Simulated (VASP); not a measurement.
# LaAlH6 (P1) in VASP: single point with PBEsol

Aim: the single point of LaAlH6 with PBEsol.

Program: VASP 6.6.1. These are calculated values, not measurements. Logs are shortened: lines on timing, memory, paths and dates and some standing lists are left out, and cuts for length are marked.

### Step 1. The cell of the first run

The typed cell holds 24 atoms: a = 6.252 Å, b = 6.441 Å, c = 6.441 Å, α = 120.00°, β = 90.00°, γ = 90.00°.

### Step 2. Single point, PBEsol

File INCAR:

```
SYSTEM = LaAlH6
PREC = Accurate
ENCUT = 500
EDIFF = 1E-6
ISMEAR = 0
SIGMA = 0.02
LREAL = .FALSE.
LASPH = .TRUE.
NELM = 200
ALGO = Normal
ISIF = 2
LWAVE = .FALSE.
LCHARG = .TRUE.
GGA = PS
LELF = .TRUE.
LVHAR = .TRUE.
NBANDS = 48
GGA_COMPAT = .FALSE.
LMAXMIX = 6
```

File KPOINTS:

```
regular mesh
0
G
  2 2 2
  0 0 0
```

File POSCAR:

```
LaAlH6
1.0
    0.0000000000     -0.0000000050      6.2518128107
   -6.4412111074      0.0000000000      0.0000000000
    3.2206055537     -5.5782524502     -0.0000000044
Al H La
3 18 3
Direct
   -0.0001652409      1.0006413973      0.0006943555
    0.3326694835      0.3339351321      0.6672028799
    0.6667651138      0.6670266567      0.3334401141
    0.5108689506      0.5688135029      0.7427129937
    0.8452408123      0.9022789985      0.4110864452
    0.1780778224      0.2360238778      0.0788123979
    0.5109471078      0.2581336230      0.8262358173
    0.8451603128      0.5902316396      0.4917742476
    0.1782972866      0.9229578008      0.1581781104
    0.5105635534      0.1738956646      0.4319225458
    0.8454791340      0.5094954752      0.0987109405
    0.1785982300      0.8436584610      0.7656558147
    0.4885532006      0.4318446326      0.2576402335
    0.8213813954      0.7652889114      0.9219996646
    0.1540857400      0.0991711223      0.5904520967
    0.4885740534      0.7429144632      0.1741986491
    0.8215898845      0.0786957824      0.8433773490
    0.1544747608      0.4112494832      0.5092559759
    0.4883505028      0.8261421809      0.5685177444
    0.8211803120      0.1578499022      0.2357041378
    0.1544464380      0.4923462947      0.9024226923
    0.4998021341      0.0005656429      0.0004169210
    0.8327858945      0.3337848435      0.6670826236
    0.1667436036      0.6675995731      0.3339837468
```

Potentials or basis: VASP PAW PBE potentials, release 64 (Al, H, La).

Launch:

```bash
cat potpaw_PBE.64/Al/POTCAR potpaw_PBE.64/H/POTCAR potpaw_PBE.64/La/POTCAR > POTCAR
mpirun -np 1 vasp_std > vasp.out
```

OUTCAR:

```text
SYSTEM = LaAlH6
   PREC = Accurate
   ENCUT = 500
   EDIFF = 1E-6
   ISMEAR = 0
   LREAL = .FALSE.
   LASPH = .TRUE.
   NELM = 200
   ISIF = 2
   GGA = PS

 ion  position               nearest neighbor table
   1  1.000  0.001  0.001-   6 1.74  17 1.74  14 1.74  20 1.74   9 1.74  12 1.74  22 3.13  22 3.13

   2  0.333  0.334  0.667-  15 1.74   7 1.74   4 1.74  18 1.74  21 1.74  10 1.74  23 3.13  23 3.13

   3  0.667  0.667  0.333-  11 1.74   8 1.74  16 1.74   5 1.74  13 1.74  19 1.74  24 3.13  24 3.13

   4  0.511  0.569  0.743-   2 1.74
   5  0.845  0.902  0.411-   3 1.74
   6  0.178  0.236  0.079-   1 1.74
   7  0.511  0.258  0.826-   2 1.74
   8  0.845  0.590  0.492-   3 1.74
   9  0.178  0.923  0.158-   1 1.74
[... 10 lines left out ...]
  20  0.821  0.158  0.236-   1 1.74
  21  0.154  0.492  0.902-   2 1.74
  22  0.500  0.001  0.000-   1 3.13   1 3.13
  23  0.833  0.334  0.667-   2 3.13   2 3.13
  24  0.167  0.668  0.334-   3 3.13   3 3.13

  LATTYP: Found a hexagonal cell.
 ALAT       =     6.4412111074
 C/A-ratio  =     0.9705958563

  Lattice vectors:

 A1 = (  -6.4412111074,   0.0000000000,  -0.0000000000)
 A2 = (   3.2206055537,  -5.5782524502,  -0.0000000044)
 A3 = (   0.0000000000,  -0.0000000050,   6.2518128107)

Analysis of symmetry for initial positions (statically):
=====================================================================
 Subroutine PRICEL returns:
 Original cell was already a primitive cell.

 Routine SETGRP: Setting up the symmetry group for a
 hexagonal supercell.

 Subroutine GETGRP returns: Found  1 space group operations
 (whereof  1 operations were pure point group operations)
 out of a pool of 24 trial point group operations.

The static configuration has the point symmetry C_1 .

Analysis of symmetry for dynamics (positions and initial velocities):
=====================================================================
 Subroutine PRICEL returns:
 Original cell was already a primitive cell.

 Routine SETGRP: Setting up the symmetry group for a
 hexagonal supercell.

 Subroutine GETGRP returns: Found  1 space group operations
 (whereof  1 operations were pure point group operations)
 out of a pool of 24 trial point group operations.

The dynamic configuration has the point symmetry C_1 .

 Subroutine INISYM returns: Found  1 space group operations
 (whereof  1 operations are pure point group operations),
 and found     1 'primitive' translations

----------------------------------------------------------------------------------------

                                     Primitive cell

  volume of cell :     224.6320

  direct lattice vectors                    reciprocal lattice vectors
     0.000000000 -0.000000005  6.251812811     0.000000000 -0.000000000  0.159953606
    -6.441211107  0.000000000  0.000000000    -0.155250307 -0.089633806 -0.000000000
     3.220605554 -5.578252450 -0.000000004     0.000000000 -0.179267613 -0.000000000

  length of vectors
     6.251812811  6.441211107  6.441211107     0.159953606  0.179267613  0.179267613

  position of ions in fractional coordinates (direct lattice)
     0.999834759  0.000641397  0.000694356
     0.332669483  0.333935132  0.667202880
     0.666765114  0.667026657  0.333440114
     0.510868951  0.568813503  0.742712994
     0.845240812  0.902278999  0.411086445
     0.178077822  0.236023878  0.078812398
[... 16 lines left out ...]
     0.832785894  0.333784843  0.667082624
     0.166743604  0.667599573  0.333983747

  ion indices of the primitive-cell ions
   primitive index   ion index
                 1           1
                 2           2
                 3           3
                 4           4
                 5           5
                 6           6
[... 16 lines left out ...]
                23          23
                24          24

----------------------------------------------------------------------------------------

 KPOINTS: regular mesh

Automatic generation of k-mesh.
 Grid dimensions read from file:
 generate k-points for:    2    2    2

 Generating k-lattice:

  Cartesian coordinates                     Fractional coordinates (reciprocal lattice)
     0.000000000 -0.000000000  0.079976803     0.500000000  0.000000000  0.000000000
    -0.077625153 -0.044816903 -0.000000000     0.000000000  0.500000000 -0.000000000
     0.000000000 -0.089633806 -0.000000000     0.000000000  0.000000000  0.500000000

  Length of vectors
     0.079976803  0.089633806  0.089633806

  Shift w.r.t. Gamma in fractional coordinates (k-lattice)
     0.000000000  0.000000000  0.000000000

 Subroutine IBZKPT returns following result:
 ===========================================

 Found      8 irreducible k-points:

 Following reciprocal coordinates:
            Coordinates               Weight
  0.000000  0.000000  0.000000      1.000000
  0.500000  0.000000  0.000000      1.000000
 -0.000000  0.500000 -0.000000      1.000000
 -0.000000  0.000000  0.500000      1.000000
 -0.000000  0.500000  0.500000      1.000000
  0.500000  0.500000 -0.000000      1.000000
  0.500000  0.000000  0.500000      1.000000
  0.500000  0.500000  0.500000      1.000000
   k-points           NKPTS =      8   k-points in BZ     NKDIM =      8   number of bands    NBANDS=     48
   number of dos      NEDOS =    301   number of ions     NIONS =     24
   total plane-waves  NPLWV = 110592
   dimension x,y,z NGX =    48 NGY =   48 NGZ =   48
   dimension x,y,z NGXF=    96 NGYF=   96 NGZF=   96
   ions per type =               3  18   3
   NGX,Y,Z   is equivalent  to a cutoff of  12.76, 12.39, 12.39 a.u.
   NGXF,Y,Z  is equivalent  to a cutoff of  25.53, 24.78, 24.78 a.u.
 SYSTEM =  LaAlH6
   PREC   = accura    normal or accurate (medium, high low for compatibility)
   ISTART =      0    job   : 0-new  1-cont  2-samecut
   ICHARG =      2    charge: 1-file 2-atom 10-const
   ISPIN  =      1    spin polarized calculation?
   LNONCOLLINEAR =      F non collinear calculations
   LSORBIT =      F    spin-orbit coupling
   LASPH  =      T    aspherical Exc in radial PAW
   ENCUT  =  500.0 eV  36.75 Ry    6.06 a.u.  11.40 11.74 11.74*2*pi/ulx,y,z
   NELM   =    200;   NELMIN=  2; NELMDL= -5     # of ELM steps
   EDIFF  = 0.1E-05   stopping-criterion for ELM
   LREAL  =      F    real-space projection
   EDIFFG = 0.1E-04   stopping-criterion for IOM
   NSW    =      0    number of steps for IOM
   IBRION =     -1    ionic relax: 0-MD 1-quasi-New 2-CG
   NFREE  =      0    steps in history (QN), initial steepest desc. (CG)
   ISIF   =      2    stress and relaxation
   ISYM   =      2    0-nonsym 1-usesym 2-fastsym
   POTIM  = 0.5000    time-step for ionic-motion
   TEBEG  =    0.0;   TEEND  =   0.0 temperature during run
   PSTRESS=    0.0 pullay stress
   NELECT =      60.0000    total number of electrons
   NUPDOWN=      -1.0000    fix difference up-down
   EMIN   =  10.00;   EMAX   =-10.00  energy-range for DOS
   EFERMI =   0.00;   METHOD = LEGACY
   ISMEAR =     0;   SIGMA  =   0.02  broadening in eV -4-tet -1-fermi 0-gaus
   EFERMI_NEDOS =   21; number of points for ismear=-14 and -15
   IALGO  =     38    algorithm
   IMIX   =      4    mixing-type and parameters
     AMIX     =   0.40;   BMIX     =  1.00
     AMIX_MAG =   1.60;   BMIX_MAG =  1.00
  volume/ion in A,a.u.               =       9.36        63.16
  Fermi-wavevector in a.u.,A,eV,Ry     =   1.054309  1.992356 15.123801  1.111568
  Thomas-Fermi vector in A             =   2.189465
   LORBIT       =      0    0 simple, 1 ext, 2 COOP (PROOUT), +10 PAW based schemes
   GGA     = PS    functional components
   LHFCALC =     F    Hartree Fock is set to
   AEXX    =    0.0000 exact exchange contribution
   IVDW    =     0    specifies the selected vdW correction
   LEPSILON=     F    determine dielectric tensor
   LRPA    =     F    only Hartree local field effects (RPA)
 non-spin polarized calculation
 Gauss-broadening in eV      SIGMA  =   0.02
  energy-cutoff  :      500.00
  volume of cell :      224.63
 maximum number of plane-waves:      5734
 NGX is ok and might be reduce to    48
   NGX = 23   NGY = 23   NGZ = 23

 number of electron      60.0000006 magnetization

 Free energy of the ion-electron system (eV)
  ---------------------------------------------------
  ext. energy  EPLUGINS =         0.00000000
  ---------------------------------------------------
  free energy    TOTEN  =       -95.99560327 eV

  energy without entropy =      -95.99560327  energy(sigma->0) =      -95.99560327

 E-fermi :   3.9132     XC(G=0):  -9.7743

 val. band max:        3.7644825875   @ k =   0.5000   0.5000   0.5000
 cond. band min:       6.2721482624   @ k =   0.0000   0.0000   0.0000
 fundamental gap:      2.5076656749
 Fermi energy:         3.9132197992

 k-point     1 :       0.0000    0.0000    0.0000
  band No.  band energies     occupation
      1     -27.1130      2.00000
      2     -27.0703      2.00000
      3     -27.0695      2.00000
      4     -11.1305      2.00000
      5     -11.1300      2.00000
      6     -11.0248      2.00000
[... 34 lines left out ...]
     41       7.7544      0.00000
     42       7.7648      0.00000

 k-point     2 :       0.5000    0.0000    0.0000
  band No.  band energies     occupation
      1     -27.0982      2.00000
      2     -27.0972      2.00000
      3     -27.0567      2.00000
      4     -11.1415      2.00000
      5     -11.1037      2.00000
      6     -11.1019      2.00000
[... 34 lines left out ...]
     41       7.7463      0.00000
     42       7.7795      0.00000

 k-point     3 :      -0.0000    0.5000   -0.0000
  band No.  band energies     occupation
      1     -27.0895      2.00000
      2     -27.0886      2.00000
      3     -27.0746      2.00000
      4     -11.2019      2.00000
      5     -11.1605      2.00000
      6     -11.1316      2.00000
[... 176 lines left out ...]
      3     -27.0790      2.00000
      4     -11.2996      2.00000
      5     -11.1677      2.00000
      6     -11.1669      2.00000
[... 34 lines left out ...]
     41       7.7786      0.00000
     42       7.7806      0.00000

 k-point     8 :       0.5000    0.5000    0.5000
  band No.  band energies     occupation
      1     -27.0931      2.00000
      2     -27.0799      2.00000
      3     -27.0790      2.00000
      4     -11.2995      2.00000
      5     -11.1679      2.00000
      6     -11.1670      2.00000
[... 34 lines left out ...]
     41       7.7788      0.00000
     42       7.7805      0.00000
 [bands above 42 left out]

------------------------ aborting loop because EDIFF is reached ----------------------------------------

  FORCE on cell =-STRESS in cart. coord.  units (eV):
  Direction    XX          YY          ZZ          XY          YZ          ZX
  --------------------------------------------------------------------------------------
  -------------------------------------------------------------------------------------
  Total       -1.4215335     -1.4279421     -1.3146372     -0.0028739     -0.0171274      0.0015053
  in kB      -10.1390211    -10.1847301     -9.3765879     -0.0204980     -0.1221605      0.0107362
  external PRESSURE =      -9.9001130 kB  Pullay stress =       0.0000000 kB

 VOLUME and BASIS-vectors are now :
 -----------------------------------------------------------------------------
  energy-cutoff  :      500.00
  volume of cell :      224.63
      direct lattice vectors                 reciprocal lattice vectors
     0.000000000 -0.000000005  6.251812811     0.000000000 -0.000000000  0.159953606
    -6.441211107  0.000000000  0.000000000    -0.155250307 -0.089633806 -0.000000000
     3.220605554 -5.578252450 -0.000000004     0.000000000 -0.179267613 -0.000000000

 POSITION                                       TOTAL-FORCE (eV/Angst)
 -----------------------------------------------------------------------------------
     -0.00190     -0.00387      6.25078        -0.003708      0.001593      0.001467
     -0.00215     -3.72183      2.07979        -0.005754      0.002735      0.000832
     -3.22258     -1.86001      4.16849         0.002987     -0.007315     -0.000392
     -1.27186     -4.14304      3.19386        -0.013155     -0.005929      0.014403
     -4.48782     -2.29314      5.28429        -0.016907      0.001506      0.005915
     -1.26646     -0.43964      1.11331        -0.016469      0.003668      0.012229
[... 16 lines left out ...]
     -0.00157     -3.72116      5.20642        -0.007362      0.000302     -0.003302
     -3.22452     -1.86305      1.04245         0.011157      0.002365     -0.000419
 -----------------------------------------------------------------------------------
    total drift:                                0.000680      0.000391      0.000124

  FREE ENERGIE OF THE ION-ELECTRON SYSTEM (eV)
  ---------------------------------------------------
  free  energy   TOTEN  =       -95.9956032707 eV

  energy  without entropy=      -95.9956032707  energy(sigma->0) =      -95.99560327
```

Run time: 4.7 min. Hardware: 1 thread of Intel Xeon 8481C, shared host; peak memory 0.35 GiB.

Results:

* Free energy: -95.9956 eV
* Pressure: -1.0 GPa
* Largest force: 0.024 eV/Å
* Band gap on the k mesh: 2.51 eV

Forces in eV/Å, atoms in the order of the input:
```
Al  -0.004  0.002  0.001
Al  -0.006  0.003  0.001
Al   0.003 -0.007  0.000
H   -0.013 -0.006  0.014
H   -0.017  0.002  0.006
H   -0.016  0.004  0.012
H    0.016 -0.011  0.013
H    0.009 -0.010  0.008
H    0.005 -0.012  0.007
H   -0.006  0.011  0.016
H    0.008  0.015  0.005
H    0.011  0.016  0.003
H    0.005  0.002 -0.008
H    0.017 -0.008 -0.008
H    0.018  0.002 -0.008
H   -0.007  0.005 -0.009
H   -0.007  0.016 -0.013
H   -0.005  0.012 -0.013
H   -0.002 -0.014 -0.004
H   -0.008 -0.013 -0.007
H   -0.004 -0.011 -0.011
La  -0.001  0.001 -0.001
La  -0.007  0.000 -0.003
La   0.011  0.002  0.000
```

Caveat: the k points lie up to 0.56 Å⁻¹ apart; the PAW data sets were made with another functional, which shifts forces and pressure a little; spin-orbit coupling is left out, which moves the levels of the heavy elements.
